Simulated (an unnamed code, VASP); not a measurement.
# Te2Mo in two plane-wave programs

Aim: how closely do two programs agree when they are given the same cell, functional and k mesh? The cell is taken from a series of VASP runs on this material, whose earlier steps may have relaxed, scaled or displaced it; both programs get it as it stands.

Program: the unnamed code. Level of theory: plane waves, with VASP 6.6.1 beside it; elastic constants at PBEsol and elastic constants at LDA. Results are calculated unless marked as measured.

### 1. The starting structure

It takes space group P6_3/mmc (No. 194, hexagonal). Conventional cell: a = 3.503 Å, b = 3.503 Å, c = 14.133 Å, α = 90.00°, β = 90.00°, γ = 120.00°. Nearest to Te lie 3 Mo at 2.71 Å. Nearest to Mo lie 6 Te at 2.71 Å. Farther neighbours and most contacts between anions are not listed.

### 2. VASP: elastic constants, PBEsol

Elastic constants are differences of stresses under small strains, so they test the stress and the mesh.

Lines of VASP's logs that name or quote its potential files are left out.

File INCAR:

```
SYSTEM = Te2Mo
PREC = Accurate
ENCUT = 650
EDIFF = 1E-07
NELM = 100
ISMEAR = 0
SIGMA = 0.03
LREAL = .FALSE.
ALGO = Normal
GGA = PS
NBANDS = 32
LORBIT = 11
LWAVE = .FALSE.
LCHARG = .FALSE.
KPAR = 4
IBRION = 6
NFREE = 2
POTIM = 0.015
ISIF = 3
NSW = 1
```

File POSCAR:

```
Te2Mo
1.0
    3.5031412707      0.0000000000      0.0000000000
   -1.7515706353      3.0338093335      0.0000000000
    0.0000000000      0.0000000000     14.1334541328
Te Mo
4 2
Direct
    0.6666666667      0.3333333333      0.3777290623
    0.3333333333      0.6666666667      0.8777290623
    0.6666666667      0.3333333333      0.1222709377
    0.3333333333      0.6666666667      0.6222709377
    0.6666666667      0.3333333333      0.7500000000
    0.3333333333      0.6666666667      0.2500000000
```

File KPOINTS:

```
Automatic mesh
0
Gamma
8 8 2
0 0 0
```

Potentials, in the order of the species: Te and Mo_sv (PBE family, release 64).

The run is started by

```
$ mpirun -np 4 vasp_std
```

Numbers of over 12 decimals in the logs are rounded to 6 here.

The log of the run:

```text
[banner, memory and clock lines left out]
running    4 mpi-ranks, on    1 nodes
 distrk:  each k-point on    1 cores,    4 groups
 distr:  one band on    1 cores,    1 groups

 POSCAR found type information on POSCAR TeMo
 POSCAR found :  2 types and       6 ions
|                                                                             |
|               ----> ADVICE to this user running VASP <----                  |
|                                                                             |
|     You enforced a specific xc type in the INCAR file but a different       |
|     [... a line on the potential file left out ...]
|     I HOPE YOU KNOW WHAT YOU ARE DOING!                                     |
|                                                                             |

 LDA part: xc-table for (Slater+PW92), standard interpolation
 POSCAR, INCAR and KPOINTS ok, starting setup
 FFT: planning ... GRIDC
 FFT: planning ... GRID_SOFT
 FFT: planning ... GRID
 WAVECAR not read
 entering main loop
       N       E                     dE             d eps       ncg     rms          rms(c)
DAV:   1     0.458562257668E+03    0.45856E+03   -0.30259E+04  1448   0.174E+03
DAV:   2    -0.142387367052E+02   -0.47280E+03   -0.46248E+03  1600   0.368E+02
DAV:   3    -0.401754043248E+02   -0.25937E+02   -0.25370E+02  1608   0.721E+01
DAV:   4    -0.408511210046E+02   -0.67572E+00   -0.67303E+00  1552   0.116E+01
DAV:   5    -0.408704977843E+02   -0.19377E-01   -0.19368E-01  1736   0.199E+00    0.232E+01
DAV:   6    -0.399291939130E+02    0.94130E+00   -0.87415E+00  1464   0.150E+01    0.892E+00
DAV:   7    -0.398333718102E+02    0.95822E-01   -0.78713E+00  1400   0.117E+01    0.646E+00
DAV:   8    -0.393941829471E+02    0.43919E+00   -0.16207E+00  1544   0.597E+00    0.312E+00
DAV:   9    -0.393927672229E+02    0.14157E-02   -0.24588E-01  1656   0.224E+00    0.123E+00
DAV:  10    -0.393856085761E+02    0.71586E-02   -0.46090E-02  1512   0.114E+00    0.308E-01
DAV:  11    -0.393857961329E+02   -0.18756E-03   -0.25881E-03  1616   0.254E-01    0.241E-01
DAV:  12    -0.393857220233E+02    0.74110E-04   -0.27088E-04  1536   0.805E-02    0.159E-01
DAV:  13    -0.393856840160E+02    0.38007E-04   -0.12393E-04  1600   0.586E-02    0.721E-02
DAV:  14    -0.393856834710E+02    0.54502E-06   -0.80171E-06  1600   0.117E-02    0.515E-02
DAV:  15    -0.393856821831E+02    0.12879E-05   -0.16344E-06  1536   0.664E-03    0.260E-02
DAV:  16    -0.393856811874E+02    0.99565E-06   -0.17546E-06  1512   0.612E-03    0.130E-02
DAV:  17    -0.393856809651E+02    0.22230E-06   -0.44066E-07  1256   0.295E-03    0.181E-03
DAV:  18    -0.393856809303E+02    0.34835E-07   -0.72034E-08   824   0.130E-03
   1 F= -.39385681E+02 E0= -.39385681E+02  d E =-.291312E-48
[... from here on, the cycles between the ionic steps are left out ...]
   2 F= -.39362625E+02 E0= -.39362625E+02  d E =-.219801E-28
  13 F= -.39375475E+02 E0= -.39375475E+02  d E =-.967484E-49
  14 F= -.39384914E+02 E0= -.39384914E+02  d E =-.442689E-50
  15 F= -.39384914E+02 E0= -.39384914E+02  d E =-.623839E-49
  16 F= -.39384262E+02 E0= -.39384262E+02  d E =-.568790E-49
  17 F= -.39384319E+02 E0= -.39384319E+02  d E =-.281196E-50
  18 F= -.39384078E+02 E0= -.39384078E+02  d E =-.158410E-47
  19 F= -.39384078E+02 E0= -.39384078E+02  d E =-.413326E-50
  20 F= -.39383264E+02 E0= -.39383264E+02  d E =-.661661E-49
 Finite differences progress:
  Degree of freedom:  10/ 10
  Displacement:        1/  2
  Total:              19/ 20
 bond charge predicted
       N       E                     dE             d eps       ncg     rms          rms(c)
DAV:   1    -0.393664847189E+02    0.16779E-01   -0.64170E+00  1280   0.162E+01    0.519E-01
DAV:   2    -0.393835579495E+02   -0.17073E-01   -0.18019E-01  1496   0.248E+00    0.139E-01
DAV:   3    -0.393832696491E+02    0.28830E-03   -0.23789E-03  1600   0.278E-01    0.109E-01
DAV:   4    -0.393832765411E+02   -0.68921E-05   -0.57486E-04  1552   0.114E-01    0.602E-02
DAV:   5    -0.393832636830E+02    0.12858E-04   -0.57385E-05  1624   0.422E-02    0.383E-02
DAV:   6    -0.393832637067E+02   -0.23705E-07   -0.12184E-05  1616   0.208E-02    0.243E-02
DAV:   7    -0.393832639179E+02   -0.21121E-06   -0.45068E-06  1616   0.132E-02    0.904E-03
DAV:   8    -0.393832638411E+02    0.76802E-07   -0.42423E-07  1312   0.463E-03
  21 F= -.39383264E+02 E0= -.39383264E+02  d E =-.429136E-48
 Finite differences progress:
  Degree of freedom:  10/ 10
  Displacement:        2/  2
  Total:              20/ 20
```

OUTCAR, selected parts (step 2):

```text
ion  position               nearest neighbor table
   1  0.667  0.333  0.378-   6 2.71   6 2.71   6 2.71   3 3.61
   2  0.333  0.667  0.878-   5 2.71   5 2.71   5 2.71   4 3.61
   3  0.667  0.333  0.122-   6 2.71   6 2.71   6 2.71   1 3.61
   4  0.333  0.667  0.622-   5 2.71   5 2.71   5 2.71   2 3.61
   5  0.667  0.333  0.750-   2 2.71   4 2.71   2 2.71   4 2.71   2 2.71   4 2.71
   6  0.333  0.667  0.250-   1 2.71   3 2.71   1 2.71   3 2.71   1 2.71   3 2.71

  LATTYP: Found a hexagonal cell.
 ALAT       =     3.5031412707
 C/A-ratio  =     4.0345087568

 Subroutine GETGRP returns: Found 24 space group operations
 (whereof 12 operations were pure point group operations)

The static configuration has the point symmetry D_3d.
 The point group associated with its full space group is D_6h.

 Found     20 irreducible k-points:

   k-points           NKPTS =     20   k-points in BZ     NKDIM =     20   number of bands    NBANDS=     32

   dimension x,y,z NGX =    30 NGY =   30 NGZ =  120
   dimension x,y,z NGXF=    60 NGYF=   60 NGZF=  240

   ENCUT  =  650.0 eV  47.77 Ry    6.91 a.u.   7.28  7.28 29.38*2*pi/ulx,y,z

   NELECT =      52.0000    total number of electrons

 k-points in reciprocal lattice and weights: Automatic mesh
   0.00000000  0.00000000  0.00000000       0.008
   0.12500000  0.00000000  0.00000000       0.047
   0.25000000  0.00000000  0.00000000       0.047
   0.37500000  0.00000000  0.00000000       0.047
   0.50000000  0.00000000  0.00000000       0.023
   0.12500000  0.12500000  0.00000000       0.047
   0.25000000  0.12500000  0.00000000       0.094
   0.37500000  0.12500000  0.00000000       0.094
   0.25000000  0.25000000  0.00000000       0.047
[...]
0.25000000  0.25000000  0.50000000       0.047
   0.37500000  0.25000000  0.50000000       0.047

 average (electrostatic) potential at core
       1 -86.0674       2 -86.0797       3 -86.0717       4 -86.0598       5 -73.3224
       6 -73.3222

 E-fermi :   8.2152

 k-point     1 :       0.0000    0.0000    0.0000
  band No.  band energies     occupation
    ...
     22       6.9391      2.00000
     23       6.9682      2.00000
     24       6.9682      2.00000
     25       7.5047      2.00000
     26       7.9116      2.00000
     27      10.9474      0.00000
     28      10.9474      0.00000
     29      11.0611      0.00000
     30      11.0611      0.00000
     31      11.1941      0.00000
    ...

 k-point     2 :       0.1250    0.0000    0.0000
  band No.  band energies     occupation
    ...
     22       6.6974      2.00000
     23       6.8737      2.00000
     24       6.9241      2.00000
     25       7.6892      2.00000
     26       7.8000      2.00000
     27      10.2404      0.00000
     28      10.3226      0.00000
     29      10.3391      0.00000
     30      10.4079      0.00000
     31      10.7045      0.00000
    ...

 k-point     3 :       0.2500    0.0000    0.0000
  band No.  band energies     occupation
    ...
     22       6.7778      2.00000
     23       6.8438      2.00000
     24       6.8484      2.00000
     25       7.0478      2.00000
     26       7.1251      2.00000
     27       9.1394      0.00000
     28       9.7133      0.00000
     29       9.9022      0.00000
     30       9.9116      0.00000
     31      10.1803      0.00000
    ...

 Eigenvectors and eigenvalues of the dynamical matrix
 ----------------------------------------------------

   1 f  =    8.736050 THz    54.890222 2PiTHz  291.403265 cm-1    36.129384 meV
             X         Y         Z           dx          dy          dz
      1.751571  1.011270  5.338616     0.000000    0.000000   -0.260015
     -0.000000  2.022540 12.405343     0.000000    0.000000    0.260015
      1.751571  1.011270  1.728111     0.000000    0.000000   -0.260015
     -0.000000  2.022540  8.794838     0.000000    0.000000    0.260015
      1.751571  1.011270 10.600091     0.000000    0.000000   -0.603973
     -0.000000  2.022540  3.533364    -0.000000   -0.000000    0.603973

   2 f  =    8.585033 THz    53.941355 2PiTHz  286.365888 cm-1    35.504829 meV
             X         Y         Z           dx          dy          dz
      1.751571  1.011270  5.338616     0.000000   -0.000000    0.261343
     -0.000000  2.022540 12.405343     0.000000   -0.000000    0.261343
      1.751571  1.011270  1.728111     0.000000   -0.000000    0.261343
     -0.000000  2.022540  8.794838     0.000000   -0.000000    0.261343
      1.751571  1.011270 10.600091     0.000000   -0.000000   -0.602827
     -0.000000  2.022540  3.533364    -0.000000    0.000000   -0.602827

   3 f  =    7.053980 THz    44.321464 2PiTHz  235.295446 cm-1    29.172904 meV
             X         Y         Z           dx          dy          dz
      1.751571  1.011270  5.338616    -0.131132   -0.224123    0.000000
     -0.000000  2.022540 12.405343     0.131132    0.224123    0.000000
      1.751571  1.011270  1.728111    -0.131132   -0.224123   -0.000000
     -0.000000  2.022540  8.794838     0.131132    0.224123   -0.000000
      1.751571  1.011270 10.600091    -0.305159   -0.521560   -0.000000
     -0.000000  2.022540  3.533364     0.305159    0.521560    0.000000

   4 f  =    7.053980 THz    44.321464 2PiTHz  235.295446 cm-1    29.172904 meV
             X         Y         Z           dx          dy          dz
      1.751571  1.011270  5.338616    -0.224123    0.131132    0.000000
     -0.000000  2.022540 12.405343     0.224123   -0.131132    0.000000
      1.751571  1.011270  1.728111    -0.224123    0.131132   -0.000000
     -0.000000  2.022540  8.794838     0.224123   -0.131132   -0.000000
      1.751571  1.011270 10.600091    -0.521560    0.305159   -0.000000
     -0.000000  2.022540  3.533364     0.521560   -0.305159   -0.000000

   5 f  =    7.050350 THz    44.298656 2PiTHz  235.174364 cm-1    29.157892 meV
             X         Y         Z           dx          dy          dz
      1.751571  1.011270  5.338616     0.131929    0.225490    0.000000
     -0.000000  2.022540 12.405343     0.131929    0.225490    0.000000
      1.751571  1.011270  1.728111     0.131929    0.225490   -0.000000
     -0.000000  2.022540  8.794838     0.131929    0.225490   -0.000000
      1.751571  1.011270 10.600091    -0.304464   -0.520384    0.000000
     -0.000000  2.022540  3.533364    -0.304464   -0.520384   -0.000000

   6 f  =    7.050350 THz    44.298656 2PiTHz  235.174364 cm-1    29.157892 meV
             X         Y         Z           dx          dy          dz
      1.751571  1.011270  5.338616     0.225490   -0.131929    0.000000
     -0.000000  2.022540 12.405343     0.225490   -0.131929    0.000000
      1.751571  1.011270  1.728111     0.225490   -0.131929   -0.000000
     -0.000000  2.022540  8.794838     0.225490   -0.131929   -0.000000
      1.751571  1.011270 10.600091    -0.520384    0.304464    0.000000
     -0.000000  2.022540  3.533364    -0.520384    0.304464    0.000000

   7 f  =    5.190194 THz    32.610948 2PiTHz  173.126222 cm-1    21.464906 meV
             X         Y         Z           dx          dy          dz
      1.751571  1.011270  5.338616     0.000000   -0.000000   -0.500000
     -0.000000  2.022540 12.405343     0.000000   -0.000000   -0.500000
      1.751571  1.011270  1.728111     0.000000   -0.000000    0.500000
     -0.000000  2.022540  8.794838     0.000000   -0.000000    0.500000
      1.751571  1.011270 10.600091    -0.000000   -0.000000   -0.000000
     -0.000000  2.022540  3.533364     0.000000   -0.000000    0.000000

   8 f  =    5.143983 THz    32.320596 2PiTHz  171.584792 cm-1    21.273793 meV
             X         Y         Z           dx          dy          dz
      1.751571  1.011270  5.338616     0.000000   -0.000000    0.500000
     -0.000000  2.022540 12.405343    -0.000000    0.000000   -0.500000
      1.751571  1.011270  1.728111     0.000000   -0.000000   -0.500000
     -0.000000  2.022540  8.794838    -0.000000   -0.000000    0.500000
      1.751571  1.011270 10.600091     0.000000    0.000000   -0.000000
     -0.000000  2.022540  3.533364     0.000000   -0.000000   -0.000000

   9 f  =    3.548697 THz    22.297123 2PiTHz  118.371803 cm-1    14.676226 meV
             X         Y         Z           dx          dy          dz
      1.751571  1.011270  5.338616     0.252501    0.431559   -0.000000
     -0.000000  2.022540 12.405343     0.252501    0.431559    0.000000
      1.751571  1.011270  1.728111    -0.252501   -0.431559    0.000000
     -0.000000  2.022540  8.794838    -0.252501   -0.431559   -0.000000
      1.751571  1.011270 10.600091     0.000000    0.000000    0.000000
     -0.000000  2.022540  3.533364     0.000000   -0.000000   -0.000000

  10 f  =    3.548697 THz    22.297123 2PiTHz  118.371803 cm-1    14.676226 meV
             X         Y         Z           dx          dy          dz
      1.751571  1.011270  5.338616     0.431559   -0.252501   -0.000000
     -0.000000  2.022540 12.405343     0.431559   -0.252501    0.000000
      1.751571  1.011270  1.728111    -0.431559    0.252501    0.000000
     -0.000000  2.022540  8.794838    -0.431559    0.252501   -0.000000
      1.751571  1.011270 10.600091    -0.000000    0.000000    0.000000
     -0.000000  2.022540  3.533364     0.000000   -0.000000    0.000000

  11 f  =    3.504147 THz    22.017203 2PiTHz  116.885750 cm-1    14.491979 meV
             X         Y         Z           dx          dy          dz
      1.751571  1.011270  5.338616    -0.252506   -0.431556   -0.000000
     -0.000000  2.022540 12.405343     0.252506    0.431556    0.000000
      1.751571  1.011270  1.728111     0.252506    0.431556    0.000000
     -0.000000  2.022540  8.794838    -0.252506   -0.431556   -0.000000
      1.751571  1.011270 10.600091     0.000000    0.000000    0.000000
     -0.000000  2.022540  3.533364    -0.000000   -0.000000   -0.000000

  12 f  =    3.504147 THz    22.017203 2PiTHz  116.885750 cm-1    14.491979 meV
             X         Y         Z           dx          dy          dz
      1.751571  1.011270  5.338616     0.431556   -0.252506    0.000000
     -0.000000  2.022540 12.405343    -0.431556    0.252506    0.000000
      1.751571  1.011270  1.728111    -0.431556    0.252506   -0.000000
     -0.000000  2.022540  8.794838     0.431556   -0.252506   -0.000000
      1.751571  1.011270 10.600091     0.000000   -0.000000   -0.000000
     -0.000000  2.022540  3.533364    -0.000000    0.000000   -0.000000

  13 f  =    0.845834 THz     5.314529 2PiTHz   28.213969 cm-1     3.498085 meV
             X         Y         Z           dx          dy          dz
      1.751571  1.011270  5.338616     0.000000    0.000000    0.427074
     -0.000000  2.022540 12.405343    -0.000000   -0.000000   -0.427074
      1.751571  1.011270  1.728111     0.000000    0.000000    0.427074
     -0.000000  2.022540  8.794838    -0.000000   -0.000000   -0.427074
      1.751571  1.011270 10.600091    -0.000000   -0.000000   -0.367717
     -0.000000  2.022540  3.533364     0.000000    0.000000    0.367717
    [... 43 further lines ...]
      1.751571  1.011270 10.600091     0.307972   -0.204095    0.000000
     -0.000000  2.022540  3.533364     0.307972   -0.204095    0.000000

 ELASTIC MODULI CONTR FROM IONIC RELAXATION (kBar)
 Direction    XX          YY          ZZ          XY          YZ          ZX
 --------------------------------------------------------------------------------
 XX        -327.0990   -179.4134   -669.5675     -0.0000      0.0000      0.0000
 YY        -179.4134   -327.0990   -669.5675     -0.0000      0.0000     -0.0000
 ZZ        -669.5675   -669.5675  -1770.2261     -0.0000      0.0000     -0.0000
 XY          -0.0000     -0.0000     -0.0000    -73.8428      0.0000     -0.0000
 YZ           0.0000      0.0000      0.0000     -0.0000   -788.6023     -0.0000
 ZX           0.0000     -0.0000     -0.0000     -0.0000     -0.0000   -788.6029
 --------------------------------------------------------------------------------

 TOTAL ELASTIC MODULI (kBar)
 Direction    XX          YY          ZZ          XY          YZ          ZX
 --------------------------------------------------------------------------------
 XX        1281.7870    296.0506     74.9390      0.0000      0.0000      0.0000
 YY         296.0506   1281.7870     74.9390      0.0000      0.0000     -0.0000
 ZZ          74.9390     74.9390    286.0416      0.0000      0.0000     -0.0000
 XY           0.0000      0.0000      0.0000    492.8682      0.0000     -0.0000
 YZ           0.0000      0.0000      0.0000     -0.0000    179.2346      0.0000
 ZX           0.0000     -0.0000     -0.0000     -0.0000      0.0000    179.2340
 --------------------------------------------------------------------------------

 total charge
# of ion       s       p       d       tot
------------------------------------------
    1        1.386   1.973   0.065   3.424
    2        1.386   1.973   0.065   3.424
    3        1.386   1.973   0.065   3.424
    4        1.386   1.973   0.065   3.424
    5        2.258   6.148   4.002  12.409
    6        2.258   6.148   4.002  12.409
--------------------------------------------------
tot         10.061  20.187   8.264  38.512

[... 3 further parts left out ...]
```

CONTCAR:

```
Te2Mo
   1.00000000000000
     3.5031412707000000    0.0000000000000000    0.0000000000000000
    -1.7515706353000000    3.0338093334999998    0.0000000000000000
     0.0000000000000000    0.0000000000000000   14.1334541328000007
  Te              Mo
     4     2
Direct
     0.6666666667000030    0.3333333332999970    0.3777290622999985
     0.3333333332999970    0.6666666667000030    0.8777290622999985
     0.6666666667000030    0.3333333332999970    0.1222709377000015
     0.3333333332999970    0.6666666667000030    0.6222709377000015
     0.6666666667000029    0.3333333332999970    0.7489386883164542
     0.3333333332999970    0.6666666667000030    0.2500000000000000
```

This run has no spin polarisation, so a moment on Mo, if there is one, isn't seen. LASPH is off, so gradient terms of the non-spherical density inside the spheres are left out; for open d or f shells this can shift gaps and moments.

(Continued in part 2 of 2.)

[Lines on the potential files, build, host, timing and source positions are cut from VASP's logs without a mark.]

[Logs are printed without paths, hosts, clocks, repeated set-up lines and the standing remarks that a program may print on its own settings, such as how far it seeks lower states.]

[Hosts, paths, dates, database ids (printed as entryN), source tags and the programs' standing remarks are cut or masked in the printed files.]
